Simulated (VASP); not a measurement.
# The defect H_F in BaF2 (Fm-3m), part 6 of 11

Aim: the formation energy and local structure of the defect H_F in BaF2 (Fm-3m). The start is a computed cell from the Materials Project.

VASP 6.6.1, plane waves and PAW; the level of theory is named at each step.

So far. Step 6 (Relaxing the atoms): The run ended after 3 ionic steps, 0.006 eV below its first step, once the forces on the free atoms met EDIFFG = -0.03. Step 6 (Relaxing the atoms): Energy at zero smearing: -6.50396 eV.

## (7) Reference Ba

This step: PBEsol; plane waves and PAW (Ba_sv) (VASP 6.6.1).

System of this step: Ba. It takes space group Im-3m (No. 229, cubic). The conventional cell has a = 5.020 Å, b = 5.020 Å, c = 5.020 Å, α = 90.00°, β = 90.00°, γ = 90.00°. Nearest to Ba lie 8 Ba at 4.35 Å.

Ba is not exchanged here; its energy serves the host's formation enthalpy.

Input file INCAR:

```
SYSTEM = Ba
PREC = Normal
ENCUT = 400
EDIFF = 1E-05
NELM = 120
ISMEAR = 1
SIGMA = 0.1
LREAL = Auto
ALGO = Fast
GGA = PS
NBANDS = 11
LORBIT = 11
LWAVE = .FALSE.
LCHARG = .FALSE.
KPAR = 4
IBRION = 2
NSW = 25
ISIF = 3
EDIFFG = -0.02
POTIM = 0.4
```

Input file POSCAR:

```
Ba
1.0
   -2.5100000000      2.5100000000      2.5100000000
    2.5100000000     -2.5100000000      2.5100000000
    2.5100000000      2.5100000000     -2.5100000000
Ba
1
Direct
    0.0000000000      0.0000000000      0.0000000000
```

Input file KPOINTS:

```
Automatic mesh
0
Gamma
8 8 8
0 0 0
```

The projector-augmented-wave data sets are Ba_sv (PBE family, release 64).

The run is started by

```
> mpirun -np 4 vasp_std
```

Log:

```text
[banner, memory and clock lines left out]
running    4 mpi-ranks, on    1 nodes
 distrk:  each k-point on    1 cores,    4 groups
 distr:  one band on    1 cores,    1 groups

 POSCAR found type information on POSCAR Ba
 POSCAR found :  1 types and       1 ions
 [... a notice as in an earlier step ...]

 [... a notice as in an earlier step ...]

 LDA part: xc-table for (Slater+PW92), standard interpolation
 POSCAR, INCAR and KPOINTS ok, starting setup
 FFT: planning ... GRIDC
 FFT: planning ... GRID_SOFT
 FFT: planning ... GRID
 WAVECAR not read
 entering main loop
       N       E                     dE             d eps       ncg     rms          rms(c)
DAV:   1     0.483423104487E+02    0.48342E+02   -0.36637E+03   646   0.603E+02
DAV:   2     0.889854573908E-01   -0.48253E+02   -0.47233E+02   780   0.128E+02
DAV:   3    -0.205655348539E+01   -0.21455E+01   -0.21351E+01   771   0.273E+01
DAV:   4    -0.214266277360E+01   -0.86109E-01   -0.86010E-01   870   0.515E+00
DAV:   5    -0.214412488090E+01   -0.14621E-02   -0.14620E-02   817   0.565E-01    0.158E+00
RMM:   6    -0.214357792875E+01    0.54695E-03   -0.27326E-03   640   0.519E-01    0.945E-01
RMM:   7    -0.214331994484E+01    0.25798E-03   -0.62536E-03   649   0.803E-01    0.368E-02
RMM:   8    -0.214354631986E+01   -0.22638E-03   -0.14548E-03   716   0.167E-01    0.266E-02
RMM:   9    -0.214356695610E+01   -0.20636E-04   -0.15529E-04   591   0.460E-02    0.174E-02
RMM:  10    -0.214357045130E+01   -0.34952E-05   -0.34233E-05   572   0.390E-02
   1 F= -.21435705E+01 E0= -.21435611E+01  d E =-.214357E+01
 curvature:   0.00 expect dE= 0.000E+00 dE for cont linesearch  0.000E+00
 trial: gam= 0.00000 g(F)=  0.258E-63 g(S)=  0.935E-02 ort = 0.000E+00 (trialstep = 0.100E+01)
 search vector abs. value=  0.935E-02
 bond charge predicted
       N       E                     dE             d eps       ncg     rms          rms(c)
DAV:   1    -0.221504988122E+01   -0.71483E-01   -0.18450E+00   721   0.939E+00    0.111E+00
RMM:   2    -0.216455659828E+01    0.50493E-01   -0.83394E-02   638   0.238E+00    0.521E-01
RMM:   3    -0.214918490985E+01    0.15372E-01   -0.70779E-02   678   0.174E+00    0.892E-02
RMM:   4    -0.215049401395E+01   -0.13091E-02   -0.86513E-03   710   0.475E-01    0.968E-02
RMM:   5    -0.215045622147E+01    0.37792E-04   -0.13030E-03   736   0.182E-01    0.156E-01
RMM:   6    -0.215097617338E+01   -0.51995E-03   -0.49939E-04   705   0.948E-02    0.895E-02
RMM:   7    -0.215105190327E+01   -0.75730E-04   -0.15024E-04   644   0.533E-02    0.547E-02
RMM:   8    -0.215104115599E+01    0.10747E-04   -0.21027E-05   483   0.223E-02    0.486E-02
RMM:   9    -0.215101896998E+01    0.22186E-04   -0.17281E-05   509   0.327E-02    0.247E-02
RMM:  10    -0.215100898765E+01    0.99823E-05   -0.26820E-05   521   0.369E-02
   2 F= -.21510090E+01 E0= -.21508309E+01  d E =-.743854E-02
[...]
3 F= -.21547294E+01 E0= -.21544663E+01  d E =-.111590E-01
[...]
4 F= -.21476328E+01 E0= -.21475874E+01  d E =-.406239E-02
 curvature:   8.54 expect dE= 0.385E-01 dE for cont linesearch  0.385E-01
 ZBRENT: bracketing found
 ZBRENT: interpolating
 opt :   2.5768  next Energy=    -2.155201 (dE=-0.116E-01)
 bond charge predicted
       N       E                     dE             d eps       ncg     rms          rms(c)
DAV:   1    -0.234122579195E+01   -0.19359E+00   -0.53313E+00   716   0.158E+01    0.189E+00
RMM:   2    -0.219629870735E+01    0.14493E+00   -0.26555E-01   638   0.421E+00    0.891E-01
RMM:   3    -0.215022792125E+01    0.46071E-01   -0.19873E-01   670   0.302E+00    0.154E-01
RMM:   4    -0.215361561737E+01   -0.33877E-02   -0.22125E-02   702   0.793E-01    0.157E-01
RMM:   5    -0.215350018876E+01    0.11543E-03   -0.34191E-03   741   0.303E-01    0.259E-01
RMM:   6    -0.215480973757E+01   -0.13095E-02   -0.14275E-03   731   0.168E-01    0.141E-01
RMM:   7    -0.215495643737E+01   -0.14670E-03   -0.37412E-04   716   0.888E-02    0.843E-02
RMM:   8    -0.215492912292E+01    0.27314E-04   -0.52253E-05   544   0.376E-02    0.745E-02
RMM:   9    -0.215485212799E+01    0.76995E-04   -0.93613E-05   662   0.781E-02    0.191E-02
RMM:  10    -0.215484780394E+01    0.43241E-05   -0.29392E-05   494   0.356E-02
   5 F= -.21548478E+01 E0= -.21545925E+01  d E =-.112774E-01
 curvature:  -0.10 expect dE=-0.459E-05 dE for cont linesearch -0.459E-05
 trial: gam= 0.00000 g(F)=  0.440E-65 g(S)=  0.438E-04 ort =-0.640E-03 (trialstep = 0.132E+01)
 search vector abs. value=  0.438E-04
 reached required accuracy - stopping structural energy minimisation
```

The job ended after 15 s (4 MPI ranks of Intel Xeon Platinum 8488C (Sapphire Rapids), shared host; peak memory 0.56 GiB).

OUTCAR, selected parts (step 7):

```text
   k-points           NKPTS =     29   k-points in BZ     NKDIM =     29   number of bands    NBANDS=     11

   ENCUT  =  400.0 eV  29.40 Ry    5.42 a.u.   7.09  7.09  7.09*2*pi/ulx,y,z

   NELECT =      10.0000    total number of electrons

 E-fermi :   1.7248

 k-point     1 :       0.0000    0.0000    0.0000
  band No.  band energies     occupation
      1     -26.9125      2.00000
      2     -11.7891      2.00000
      3     -11.7891      2.00000
      4     -11.7891      2.00000
      5      -0.9937      2.00000
      6       3.7124     -0.00000
      7       3.7124     -0.00000
      8       3.7124     -0.00000
      9       5.2645      0.00000
     10       5.2645      0.00000
    ...

  Total        0.0194570      0.0194570      0.0194570      0.0000000      0.0000000      0.0000000
  in kB        0.5371073      0.5371073      0.5371073      0.0000000      0.0000000      0.0000000
  external PRESSURE =       0.5371073 kB  Pullay stress =       0.0000000 kB

 POSITION                                       TOTAL-FORCE (eV/Angst)
 -----------------------------------------------------------------------------------
      0.00000     -0.00000      0.00000         0.000000      0.000000      0.000000
 -----------------------------------------------------------------------------------
    total drift:                                0.000000     -0.000000     -0.000000

  FREE ENERGIE OF THE ION-ELECTRON SYSTEM (eV)
  ---------------------------------------------------
  free  energy   TOTEN  =        -2.1548478039 eV

  energy  without entropy=       -2.1540820194  energy(sigma->0) =       -2.15459254

[... 2 parts as in an earlier step ...]

[... 14 further parts left out ...]
```

CONTCAR:

```
Ba
   1.00000000000000
    -2.4390569806385658    2.4390569806385658    2.4390569806385658
     2.4390569806385658   -2.4390569806385658    2.4390569806385658
     2.4390569806385658    2.4390569806385658   -2.4390569806385658
  Ba
     1
Direct
     0.0000000000000000    0.0000000000000000    0.0000000000000000
```

The k-mesh is coarse for a metal. After so large a change of volume the plane waves of the start cell no longer fit, so the final stress carries a basis-set error.

The steps of the relaxation:

| step | energy less that of the first step (eV) | largest force (eV/Å) | pressure (GPa) | volume (Å³) |
| --- | --- | --- | --- | --- |
| 1 | 0.0000 | 0.0000 | -0.72 | 63.25 |
| 2 | -0.0074 | 0.0000 | -0.43 | 61.19 |
| 3 | -0.0112 | 0.0000 | -0.16 | 59.01 |
| 4 | -0.0041 | 0.0000 | 0.58 | 54.81 |
| 5 | -0.0113 | 0.0000 | 0.05 | 58.04 |

| conventional cell, symmetrised | before | after | change |
| --- | --- | --- | --- |
| a (Å) | 5.020 | 4.878 | -2.8 % |
| b (Å) | 5.020 | 4.878 | -2.8 % |
| c (Å) | 5.020 | 4.878 | -2.8 % |
| volume (Å³/atom) | 63.25 | 58.04 | -8.2 % |

Final coordinates:

```xyz
1
Lattice="-2.4391 2.4391 2.4391 2.4391 -2.4391 2.4391 2.4391 2.4391 -2.4391" Properties=species:S:1:pos:R:3 pbc="T T T"
Ba    0.0000    0.0000    0.0000
```

Numbers from this step:

| Property | Result |
| --- | --- |
| electronic cycles | 51 |
| electrons | 10 |
| free energy (TOTEN) | -2.155 eV |
| energy at zero smearing | -2.155 eV |
| Fermi energy | 1.725 eV |
| labelled metallic, from the levels on this mesh | yes |

The run ended after 5 ionic steps, 0.011 eV below its first step, once forces and stress met EDIFFG = -0.02.

Energy at zero smearing: -2.15459 eV.

[end of part 6 of 11]

[Lines on the potential files, build, host, timing and source positions are cut from VASP's logs without a mark.]

[Logs are printed without paths, hosts, clocks, repeated set-up lines and the standing remarks that a program may print on its own settings, such as how far it seeks lower states.]

[Hosts, paths, dates, database ids (printed as entryN), source tags and the programs' standing remarks are cut or masked in the printed files.]

[In band tables of VASP the shares of atoms and orbitals are scaled to a sum of 1 inside the atoms' spheres.]

[Runs that stopped without an error message from VASP are left out.]
